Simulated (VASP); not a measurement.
# BaZrO3: NMR shieldings, part 3 of 3

Wanted: the shieldings and field gradients at the nuclei of BaZrO3. The cell has space group I4/mcm, a computed entry that need not be the common form of this compound. The start is a computed cell from the Materials Project.

VASP 6.6.1, plane waves and PAW; the level of theory is named at each step.

So far. Step 2 (Ground state): The cell has a gap of 3.06 eV on this mesh and a pressure of -5.9 GPa, which holds the misfit of the given cell and coordinates with this functional, and any error of cutoff, mesh and data sets. Spin-orbit coupling is left out, which can shift or reorder these edges.

## 3. Shielding tensors (continued)

Level of this step: chemical shifts by linear response (GIPAW), LDA; plane waves and PAW (Ba_sv, Zr_sv, O) (VASP).

From OUTCAR (step 3):

```text
 Found     30 irreducible k-points:

   k-points           NKPTS =     30   k-points in BZ     NKDIM =     30   number of bands    NBANDS=     50

   ENCUT  =  560.0 eV  41.16 Ry    6.42 a.u.  11.49 11.49 11.49*2*pi/ulx,y,z

   NELECT =      80.0000    total number of electrons

  Total       -5.7305757     -5.7305757     -5.7326761      0.0000000     -0.0000000      0.0000000
  in kB      -61.4628570    -61.4628570    -61.4853843      0.0000000     -0.0000000      0.0000000
  external PRESSURE =     -61.4703661 kB  Pullay stress =       0.0000000 kB

  energy-cutoff  :      560.00
  volume of cell :      149.38
      direct lattice vectors                 reciprocal lattice vectors
    -2.976965205  2.976965205  4.213942290     0.000000000  0.167956279  0.118653737
     2.976965205 -2.976965205  4.213942290     0.167956279  0.000000000  0.118653737
     2.976965205  2.976965205 -4.213942290     0.167956279  0.167956279  0.000000000

 POSITION                                       TOTAL-FORCE (eV/Angst)
 -----------------------------------------------------------------------------------
      2.97697     -0.00000      2.10697        -0.000000      0.000000     -0.000000
     -0.00000      2.97697      2.10697        -0.000000      0.000000     -0.000000
      0.00000      0.00000      4.21394        -0.000000      0.000000     -0.000000
      0.00000      0.00000      0.00000        -0.000000      0.000000     -0.000000
      1.42517      1.55179      0.00000         0.003300     -0.003300     -0.000000
      1.55179      1.42517      4.21394        -0.003300      0.003300     -0.000000
     -1.42517      1.55179      4.21394        -0.003300     -0.003300     -0.000000
      4.40214      1.42517      0.00000         0.003300      0.003300      0.000000
      0.00000      0.00000      2.10697        -0.000000      0.000000     -0.000000
      0.00000      0.00000      6.32091        -0.000000      0.000000     -0.000000
 -----------------------------------------------------------------------------------
    total drift:                               -0.000000     -0.000000     -0.000000

 Electric field gradients after diagonalization (V/A^2)
 (convention: |V_zz| > |V_xx| > |V_yy|)
----------------------------------------------------------------------
 ion       V_xx      V_yy      V_zz     asymmetry (V_yy - V_xx)/ V_zz
----------------------------------------------------------------------
   1       2.829     2.828    -5.657       0.000
   2       2.829     2.828    -5.657       0.000
   3      -0.025    -0.025     0.050       0.002
   4      -0.025    -0.025     0.050       0.002
   5       8.082     7.769   -15.851       0.020
   6       8.082     7.769   -15.851       0.020
   7       8.082     7.775   -15.857       0.019
   8       8.082     7.775   -15.857       0.019
   9       8.078     8.073   -16.151       0.000
  10       8.078     8.073   -16.151       0.000
----------------------------------------------------------------------

  ORBITAL MAGNETIC SUSCEPTIBILITY, excluding core contribution
 -------------------------------------------------------------
  Approximate magnetic susceptibility, pGv (10^-6 cm^3/mole)
     1        -92.598977          0.000000         -0.000000
     2          0.000000        -92.598977         -0.000000
     3          0.000000          0.000000        -89.860384
 -------------------------------------------------------------
  Approximate magnetic susceptibility, vGv (10^-6 cm^3/mole)
     1        -67.208878          0.000000          0.000000
     2          0.000000        -67.208878         -0.000000
     3          0.000000          0.000000        -62.335769

  CSA tensor (J. Mason, Solid State Nucl. Magn. Reson. 2, 285 (1993))
  for chemical shielding  (including the isotropic core contribution)

  BDIR labels direction of applied magnetic field (i.e. B0)
  For BDIR==1, B0 along x-axis, etc.
  Induced field listed along cartesian directions for each BDIR
 ------------------------------------------------------------------------------------------
                 EXCLUDING G=0 CONTRIBUTION              INCLUDING G=0 CONTRIBUTION
 ------------------------------------------------------------------------------------------
  ion  BDIR            X           Y           Z                X           Y           Z
          (   iso_shield        span        skew ) (   iso_shield        span        skew )
 ------------------------------------------------------------------------------------------
    1     1    4808.7420      0.0000      0.0000        4820.1190      0.0000      0.0000
          2      -0.0000   4808.7420     -0.0000          -0.0000   4820.1190     -0.0000
          3       0.0000     -0.0000   4810.6462           0.0000     -0.0000   4821.7682
          (    4809.3767      1.9043      1.0000 ) (    4820.6687      1.6492      1.0000 )

    2     1    4808.7420      0.0000      0.0000        4820.1190      0.0000      0.0000
          2      -0.0000   4808.7420     -0.0000          -0.0000   4820.1190     -0.0000
          3       0.0000     -0.0000   4810.6462           0.0000     -0.0000   4821.7682
          (    4809.3767      1.9043      1.0000 ) (    4820.6687      1.6492      1.0000 )

    3     1    1367.1225      1.9894      0.0000        1378.4995      1.9894      0.0000
          2      -1.9894   1367.1225     -0.0000          -1.9894   1378.4995     -0.0000
          3       0.0000     -0.0000   1365.4819           0.0000     -0.0000   1376.6038
          (    1366.5756      1.6407     -1.0000 ) (    1377.8676      1.8957     -1.0000 )

    4     1    1367.1225     -1.9894      0.0000        1378.4995     -1.9894      0.0000
          2       1.9894   1367.1225      0.0000           1.9894   1378.4995      0.0000
          3       0.0000      0.0000   1365.4819           0.0000      0.0000   1376.6038
          (    1366.5756      1.6407     -1.0000 ) (    1377.8676      1.8957     -1.0000 )

    5     1    -147.9404    161.2262      0.0000        -136.5634    161.2262      0.0000
          2     161.2262   -147.9404     -0.0000         161.2262   -136.5634     -0.0000
          3      -0.0000      0.0000   -307.3897          -0.0000      0.0000   -296.2677
          (    -201.0902    322.4524      0.9890 ) (    -189.7982    322.4524      0.9906 )

    6     1    -147.9404    161.2262      0.0000        -136.5634    161.2262      0.0000
          2     161.2262   -147.9404     -0.0000         161.2262   -136.5634     -0.0000
          3      -0.0000      0.0000   -307.3897          -0.0000      0.0000   -296.2677
          (    -201.0902    322.4524      0.9890 ) (    -189.7982    322.4524      0.9906 )

    7     1    -147.9404   -161.2262      0.0000        -136.5634   -161.2262      0.0000
          2    -161.2262   -147.9404      0.0000        -161.2262   -136.5634      0.0000
          3      -0.0000     -0.0000   -307.3897          -0.0000     -0.0000   -296.2677
          (    -201.0902    322.4524      0.9890 ) (    -189.7982    322.4524      0.9906 )

    8     1    -147.9404   -161.2262      0.0000        -136.5634   -161.2262      0.0000
          2    -161.2262   -147.9404      0.0000        -161.2262   -136.5634      0.0000
          3      -0.0000     -0.0000   -307.3897          -0.0000     -0.0000   -296.2677
          (    -201.0902    322.4524      0.9890 ) (    -189.7982    322.4524      0.9906 )

    9     1    -307.6251     -0.0000     -0.0000        -296.2481     -0.0000     -0.0000
          2      -0.0000   -307.6251      0.0000          -0.0000   -296.2481      0.0000
          3       0.0000     -0.0000     13.3007           0.0000     -0.0000     24.4227
          (    -200.6498    320.9258      1.0000 ) (    -189.3578    320.6708      1.0000 )

   10     1    -307.6251     -0.0000     -0.0000        -296.2481     -0.0000     -0.0000
          2      -0.0000   -307.6251      0.0000          -0.0000   -296.2481      0.0000
          3       0.0000     -0.0000     13.3007           0.0000     -0.0000     24.4227
          (    -200.6498    320.9258      1.0000 ) (    -189.3578    320.6708      1.0000 )
 ------------------------------------------------------------------------------------------

[... 5 parts as in an earlier step ...]

[... 2 further parts left out ...]
```

Spin-orbit coupling is left out, which changes shieldings on and beside heavy atoms by much.

Numbers from this step:

- free energy (TOTEN): -91.3868 eV
- Fermi energy: 3.509 eV
- pressure: -6.147 GPa
- gap on the k-mesh: 3.060 eV
- least direct gap on the k-mesh: 3.060 eV

Valence and core; the G = 0 term is that of a spherical sample. NMR shielding, by row:

```tsv
atom	isotropic shielding (ppm)	span (ppm)	skew	isotropic shielding without the G = 0 term (ppm)
Ba1	4821	1.649	1	4809
Ba2	4821	1.649	1	4809
Zr3	1378	1.896	-1	1367
Zr4	1378	1.896	-1	1367
O5	-189.8	322.5	0.9906	-201.1
O6	-189.8	322.5	0.9906	-201.1
O7	-189.8	322.5	0.9906	-201.1
O8	-189.8	322.5	0.9906	-201.1
O9	-189.4	320.7	1	-200.7
O10	-189.4	320.7	1	-200.7
```

Electric field gradients, by row:

```tsv
atom	Vxx (V/Å²)	Vyy (V/Å²)	Vzz (V/Å²)	asymmetry
Ba1	2.829	2.828	-5.657	0
Ba2	2.829	2.828	-5.657	0
Zr3	-0.025	-0.025	0.05	0.002
Zr4	-0.025	-0.025	0.05	0.002
O5	8.082	7.769	-15.85	0.02
O6	8.082	7.769	-15.85	0.02
O7	8.082	7.775	-15.86	0.019
O8	8.082	7.775	-15.86	0.019
O9	8.078	8.073	-16.15	0
O10	8.078	8.073	-16.15	0
```

## 4. Outcome

| Quantity | Value |
| --- | --- |
| Ba, isotropic shielding | 4820.7 ppm |
| Zr, isotropic shielding | 1377.9 ppm |
| O, isotropic shielding | -189.8, -189.4 ppm |

**Reading.** At LDA the isotropic shieldings are Ba 4820.7 ppm; Zr 1377.9 ppm; O -189.8, -189.4 ppm. The widest tensor is that of O5, with a span (largest less smallest principal value) of 322 ppm. The largest field gradient is Vzz = -16.2 V/Å² at O9. Shifts were not obtained, since a shift is the shielding of a reference compound, computed alike, less these values; differences between sites of one element need no reference, and the more shielded site has the lower shift. The G = 0 term is the part set by the sample's shape, taken here for a sphere. Spin-orbit effects on the shifts of and near heavy atoms are left out. No finer mesh was run. The cell has space group I4/mcm, a computed entry that need not be the common form of this compound. The given cell is kept, although it stands at -6.1 GPa at LDA and ENCUT = 560 eV, which holds the mismatch of the given cell with this functional and any basis-set error.

Run times and hardware (VASP, LDA, BaZrO3, 10 atoms), all on 4 MPI ranks of Intel Xeon 6975P-C (Granite Rapids), shared host:

| run | k-mesh | cutoff | wall time |
| --- | --- | --- | --- |
| SCF | 5×5×5 | 520 eV | 27 s |
| NMR shieldings and field gradients | 6×6×6 | 560 eV | 18 min |

[Lines on the potential files, build, host, timing and source positions are cut from VASP's logs without a mark.]

[Logs are printed without paths, hosts, clocks, repeated set-up lines and the standing remarks that a program may print on its own settings, such as how far it seeks lower states.]

[Hosts, paths, dates, database ids (printed as entryN), source tags and the programs' standing remarks are cut or masked in the printed files.]
